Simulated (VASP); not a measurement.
Write the native input for VASP 6.6.1 that does the following.

- Task: relaxation of cell and atoms
- Functional: r2SCAN
- Potentials or basis: VASP PAW PBE potentials, release 64 (Tl_d, Sc_sv, B)
- Cutoff: 600 eV
- k mesh: 6 × 6 × 6
- Occupations: methfessel-paxton, width 0.1 eV
- Spin: no spin polarisation
- Further INCAR settings: ALGO = Normal; EDIFF = 1e-07; IBRION = 2; EDIFFG = -0.02; NSW = 60; ISIF = 3

The structure of Sc3TlB lies in POSCAR:

```
Sc3TlB
1.0
    4.5200000000      0.0000000000      0.0000000000
    0.0000000000      4.5200000000      0.0000000000
    0.0000000000      0.0000000000      4.5200000000
Tl Sc B
1 3 1
Direct
    0.0000000000      0.0000000000      0.0000000000
    0.5000000000      0.5000000000      0.0000000000
    0.5000000000      0.0000000000      0.5000000000
    0.0000000000      0.5000000000      0.5000000000
    0.5000000000      0.5000000000      0.5000000000
```

These files were run (other wordings do the same):

INCAR

```
SYSTEM = Sc3TlB
PREC = Accurate ; ENCUT = 600
EDIFF = 1E-7 ; ISMEAR = 1
SIGMA = 0.1 ; LREAL = .FALSE.
LASPH = .TRUE. ; NELM = 100
ALGO = Normal ; ISIF = 3
LWAVE = .FALSE. ; LCHARG = .FALSE.
METAGGA = R2SCAN ; LMIXTAU = .TRUE.
IBRION = 2 ; NSW = 60
EDIFFG = -0.02
```

KPOINTS

```
Automatic mesh
0
G
  6 6 6
  0 0 0
```

Potentials or basis: VASP PAW PBE potentials, release 64 (Tl_d, Sc_sv, B).

Launch:

```console
$ cat potpaw_PBE.64/Tl_d/POTCAR potpaw_PBE.64/Sc_sv/POTCAR potpaw_PBE.64/B/POTCAR > POTCAR
$ mpirun -np 1 vasp_std > vasp.out
```

Results of the run:

```json
{
  "Relaxed volume": "20.51 Å³/atom",
  "Relaxed cell": "a = 4.681 Å, b = 4.681 Å, c = 4.681 Å, α = 90.00°, β = 90.00°, γ = 90.00°",
  "Space group after relaxing (to 0.05 Å)": "Pm-3m (No. 221)",
  "Energy gained by relaxing": "61.7 meV/atom",
  "Ionic steps": "3",
  "Pressure after relaxing": "0.0 GPa",
  "Band gap on the k mesh": "none (metal or under the smearing width)"
}
```

Caveat: the PAW data sets were made with another functional, which shifts forces and pressure a little; the volume moved by +11 % from the deposited cell, more than functionals usually miss.

Run time: 6.4 min on 1 thread of Intel(R) Xeon(R) Platinum 8488C (Sapphire Rapids), on a shared host, peak memory 0.26 GiB.
